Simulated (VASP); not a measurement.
# CdSe (F-43m) in VASP: single point with LDA

Aim: the single point of CdSe with LDA.

Program: VASP 6.6.1. These are calculated values, not measurements. Logs are shortened: lines on timing, memory, paths and dates and some standing lists are left out, and cuts for length are marked.

## (1) The cell of the first run

The structure is cubic, space group F-43m (No. 216). The conventional cell has a = 6.045 Å, b = 6.045 Å, c = 6.045 Å, α = 90.00°, β = 90.00°, γ = 90.00°. Cd (site symmetry -43m) has 4 Se at 2.62 Å as nearest neighbours. Se (site symmetry -43m) has 4 Cd at 2.62 Å as nearest neighbours.

Measurements of this composition are mostly on another form, of space group No. 186.

## (2) Single point, LDA (strain hydro of +0.005)

Input file INCAR:

```
SYSTEM = CdSe
PREC = Accurate ; ENCUT = 520
EDIFF = 1E-6 ; ISMEAR = 0
SIGMA = 0.01 ; LREAL = .False.
LASPH = .True. ; NELM = 80
ALGO = Normal ; ISIF = 2
LWAVE = .False. ; LCHARG = .True.
LELF = .True. ; LVHAR = .True.
NBANDS = 16
```

Input file KPOINTS:

```
Automatic mesh
0
Gamma
  8 8 8
  0 0 0
```

Input file POSCAR:

```
CdSe
1.0
    0.0000000000      3.0225490374      3.0225490374
    3.0225490374      0.0000000000      3.0225490374
    3.0225490374      3.0225490374      0.0000000000
Cd Se
1 1
Direct
    0.0000000000      0.0000000000      0.0000000000
    0.7500000000      0.7500000000      0.7500000000
```

Potentials or basis: VASP PAW LDA potentials, release 64 (Cd, Se).

Started as:

```console
$ cat potpaw_LDA.64/Cd/POTCAR potpaw_LDA.64/Se/POTCAR > POTCAR
$ mpirun -np 1 vasp_std > vasp.out
```

OUTCAR:

```text
SYSTEM = CdSe
   PREC = Accurate
   ENCUT = 520
   EDIFF = 1E-6
   ISMEAR = 0
   LREAL = .False.
   LASPH = .True.
   NELM = 80
   ISIF = 2

 ion  position               nearest neighbor table
   1  0.000  0.000  0.000-   2 2.62   2 2.62   2 2.62   2 2.62
   2  0.750  0.750  0.750-   1 2.62   1 2.62   1 2.62   1 2.62

  LATTYP: Found a face centered cubic cell.
 ALAT       =     6.0450980748

  Lattice vectors:

 A1 = (   0.0000000000,   3.0225490374,   3.0225490374)
 A2 = (   3.0225490374,   0.0000000000,   3.0225490374)
 A3 = (   3.0225490374,   3.0225490374,   0.0000000000)

Analysis of symmetry for initial positions (statically):
=====================================================================
 Subroutine PRICEL returns:
 Original cell was already a primitive cell.

 Routine SETGRP: Setting up the symmetry group for a
 face centered cubic supercell.

 Subroutine GETGRP returns: Found 24 space group operations
 (whereof 24 operations were pure point group operations)
 out of a pool of 48 trial point group operations.

The static configuration has the point symmetry T_d .

Analysis of symmetry for dynamics (positions and initial velocities):
=====================================================================
 Subroutine PRICEL returns:
 Original cell was already a primitive cell.

 Routine SETGRP: Setting up the symmetry group for a
 face centered cubic supercell.

 Subroutine GETGRP returns: Found 24 space group operations
 (whereof 24 operations were pure point group operations)
 out of a pool of 48 trial point group operations.

The dynamic configuration has the point symmetry T_d .

 Subroutine INISYM returns: Found 24 space group operations
 (whereof 24 operations are pure point group operations),
 and found     1 'primitive' translations

----------------------------------------------------------------------------------------

                                     Primitive cell

  volume of cell :      55.2268

  direct lattice vectors                    reciprocal lattice vectors
     0.000000000  3.022549037  3.022549037    -0.165423288  0.165423288  0.165423288
     3.022549037  0.000000000  3.022549037     0.165423288 -0.165423288  0.165423288
     3.022549037  3.022549037  0.000000000     0.165423288  0.165423288 -0.165423288

  length of vectors
     4.274529842  4.274529842  4.274529842     0.286521540  0.286521540  0.286521540

  position of ions in fractional coordinates (direct lattice)
     0.000000000  0.000000000  0.000000000
     0.750000000  0.750000000  0.750000000

[... 73 lines left out ...]
   LASPH  =      T    aspherical Exc in radial PAW
   ENCUT  =  520.0 eV  38.22 Ry    6.18 a.u.   7.95  7.95  7.95*2*pi/ulx,y,z
   NELM   =     80;   NELMIN=  2; NELMDL= -5     # of ELM steps
   EDIFF  = 0.1E-05   stopping-criterion for ELM
   LREAL  =      F    real-space projection
   EDIFFG = 0.1E-04   stopping-criterion for IOM
   NSW    =      0    number of steps for IOM
   IBRION =     -1    ionic relax: 0-MD 1-quasi-New 2-CG
   NFREE  =      0    steps in history (QN), initial steepest desc. (CG)
   ISIF   =      2    stress and relaxation
   ISYM   =      2    0-nonsym 1-usesym 2-fastsym
   POTIM  = 0.5000    time-step for ionic-motion
   TEBEG  =    0.0;   TEEND  =   0.0 temperature during run
   PSTRESS=    0.0 pullay stress
   NELECT =      18.0000    total number of electrons
   NUPDOWN=      -1.0000    fix difference up-down
   EMIN   =  10.00;   EMAX   =-10.00  energy-range for DOS
   EFERMI =   0.00;   METHOD = LEGACY
   ISMEAR =     0;   SIGMA  =   0.01  broadening in eV -4-tet -1-fermi 0-gaus
   EFERMI_NEDOS =   21; number of points for ismear=-14 and -15
   IALGO  =     38    algorithm
   IMIX   =      4    mixing-type and parameters
     AMIX     =   0.40;   BMIX     =  1.00
     AMIX_MAG =   1.60;   BMIX_MAG =  1.00
  volume/ion in A,a.u.               =      27.61       186.34
  Fermi-wavevector in a.u.,A,eV,Ry     =   1.126633  2.129027 17.269889  1.269301
  Thomas-Fermi vector in A             =   2.263315
   LORBIT       =      0    0 simple, 1 ext, 2 COOP (PROOUT), +10 PAW based schemes
   GGA     = CA    functional components
   LHFCALC =     F    Hartree Fock is set to
   AEXX    =    0.0000 exact exchange contribution
   IVDW    =     0    specifies the selected vdW correction
   LEPSILON=     F    determine dielectric tensor
   LRPA    =     F    only Hartree local field effects (RPA)
 non-spin polarized calculation
 Gauss-broadening in eV      SIGMA  =   0.01
  energy-cutoff  :      520.00
  volume of cell :       55.23
 maximum number of plane-waves:      1524
   NGX = 15   NGY = 15   NGZ = 15

 number of electron      17.9999995 magnetization

 Free energy of the ion-electron system (eV)
  ---------------------------------------------------
  ext. energy  EPLUGINS =         0.00000000
  ---------------------------------------------------
  free energy    TOTEN  =        -6.76116577 eV

  energy without entropy =       -6.76116577  energy(sigma->0) =       -6.76116577

 E-fermi :   1.0769     XC(G=0):  -9.3720

 val. band max:        0.9643814333   @ k =   0.0000   0.0000   0.0000
 cond. band min:       1.3647190185   @ k =   0.0000   0.0000   0.0000
 fundamental gap:      0.4003375852
 Fermi energy:         1.0768941843

 k-point     1 :       0.0000    0.0000    0.0000
  band No.  band energies     occupation
      1     -11.7879      2.00000
      2      -7.0534      2.00000
      3      -7.0534      2.00000
      4      -7.0534      2.00000
      5      -6.6536      2.00000
      6      -6.6536      2.00000
[... 433 lines left out ...]
      3      -6.8889      2.00000
      4      -6.6769      2.00000
      5      -6.6369      2.00000
      6      -6.2544      2.00000
[... 8 lines left out ...]
     15      12.5351      0.00000
     16      13.5305      0.00000

 [... further k-points ...]
[... 5 lines left out ...]
  --------------------------------------------------------------------------------------
  -------------------------------------------------------------------------------------
  Total       -0.2008220     -0.2008220     -0.2008220      0.0000000      0.0000000     -0.0000000
  in kB       -5.8260185     -5.8260185     -5.8260185      0.0000000      0.0000000     -0.0000000
  external PRESSURE =      -5.8260185 kB  Pullay stress =       0.0000000 kB

 VOLUME and BASIS-vectors are now :
 -----------------------------------------------------------------------------
  energy-cutoff  :      520.00
  volume of cell :       55.23
      direct lattice vectors                 reciprocal lattice vectors
     0.000000000  3.022549037  3.022549037    -0.165423288  0.165423288  0.165423288
     3.022549037  0.000000000  3.022549037     0.165423288 -0.165423288  0.165423288
     3.022549037  3.022549037  0.000000000     0.165423288  0.165423288 -0.165423288

 POSITION                                       TOTAL-FORCE (eV/Angst)
 -----------------------------------------------------------------------------------
      0.00000      0.00000      0.00000        -0.000000     -0.000000     -0.000000
      4.53382      4.53382      4.53382         0.000000      0.000000      0.000000
 -----------------------------------------------------------------------------------
    total drift:                               -0.000000     -0.000000      0.000000

  FREE ENERGIE OF THE ION-ELECTRON SYSTEM (eV)
  ---------------------------------------------------
  free  energy   TOTEN  =        -6.7611657673 eV

  energy  without entropy=       -6.7611657673  energy(sigma->0) =       -6.76116577
```

OSZICAR:

```text
N       E                     dE             d eps       ncg     rms          rms(c)
DAV:   1     0.107493137979E+03    0.10749E+03   -0.88228E+03   936   0.101E+03
DAV:   2    -0.312670802977E+01   -0.11062E+03   -0.10466E+03  1104   0.250E+02
DAV:   3    -0.711594118630E+01   -0.39892E+01   -0.39790E+01  1120   0.500E+01
DAV:   4    -0.713261923416E+01   -0.16678E-01   -0.16677E-01  1152   0.320E+00
DAV:   5    -0.713271766726E+01   -0.98433E-04   -0.98432E-04  1160   0.216E-01    0.647E+00
DAV:   6    -0.679176651146E+01    0.34095E+00   -0.51575E-01  1392   0.919E+00    0.505E+00
DAV:   7    -0.676451204892E+01    0.27254E-01   -0.11927E-01  1160   0.242E+00    0.214E+00
DAV:   8    -0.676146270496E+01    0.30493E-02   -0.12627E-02  1024   0.140E+00    0.211E-01
DAV:   9    -0.676117445679E+01    0.28825E-03   -0.13278E-03  1176   0.503E-01    0.416E-02
DAV:  10    -0.676116135626E+01    0.13101E-04   -0.11550E-04  1056   0.147E-01    0.337E-02
DAV:  11    -0.676116617830E+01   -0.48220E-05   -0.16912E-05  1192   0.355E-02    0.121E-02
DAV:  12    -0.676116576727E+01    0.41103E-06   -0.12153E-06   728   0.160E-02
   1 F= -.67611658E+01 E0= -.67611658E+01  d E =-.347794E-59
```

It took 23 s on 1 thread of Intel Xeon Platinum 8488C (Sapphire Rapids), shared host; peak memory 0.16 GiB.

What came out:

| Quantity | Value |
| --- | --- |
| Free energy | -6.7612 eV |
| Pressure | -0.6 GPa |
| Band gap on the k mesh | 0.40 eV, direct |

Levels at points of the mesh, in eV from the valence-band top:
| k point | band 6 | band 7 | band 8 | band 9 | band 10 | band 11 | band 12 | band 13 |
| --- | --- | --- | --- | --- | --- | --- | --- | --- |
| (0.00, 0.00, 0.00) | -7.62 | 0.00 | 0.00 | 0.00 | 0.40 | 5.80 | 5.80 | 5.80 |
| (0.50, 0.00, 0.00) | -7.31 | -4.59 | -0.79 | -0.79 | 2.22 | 6.32 | 6.32 | 7.25 |
| (0.50, 0.50, 0.00) | -7.25 | -4.25 | -1.95 | -1.95 | 2.90 | 3.63 | 8.97 | 10.13 |
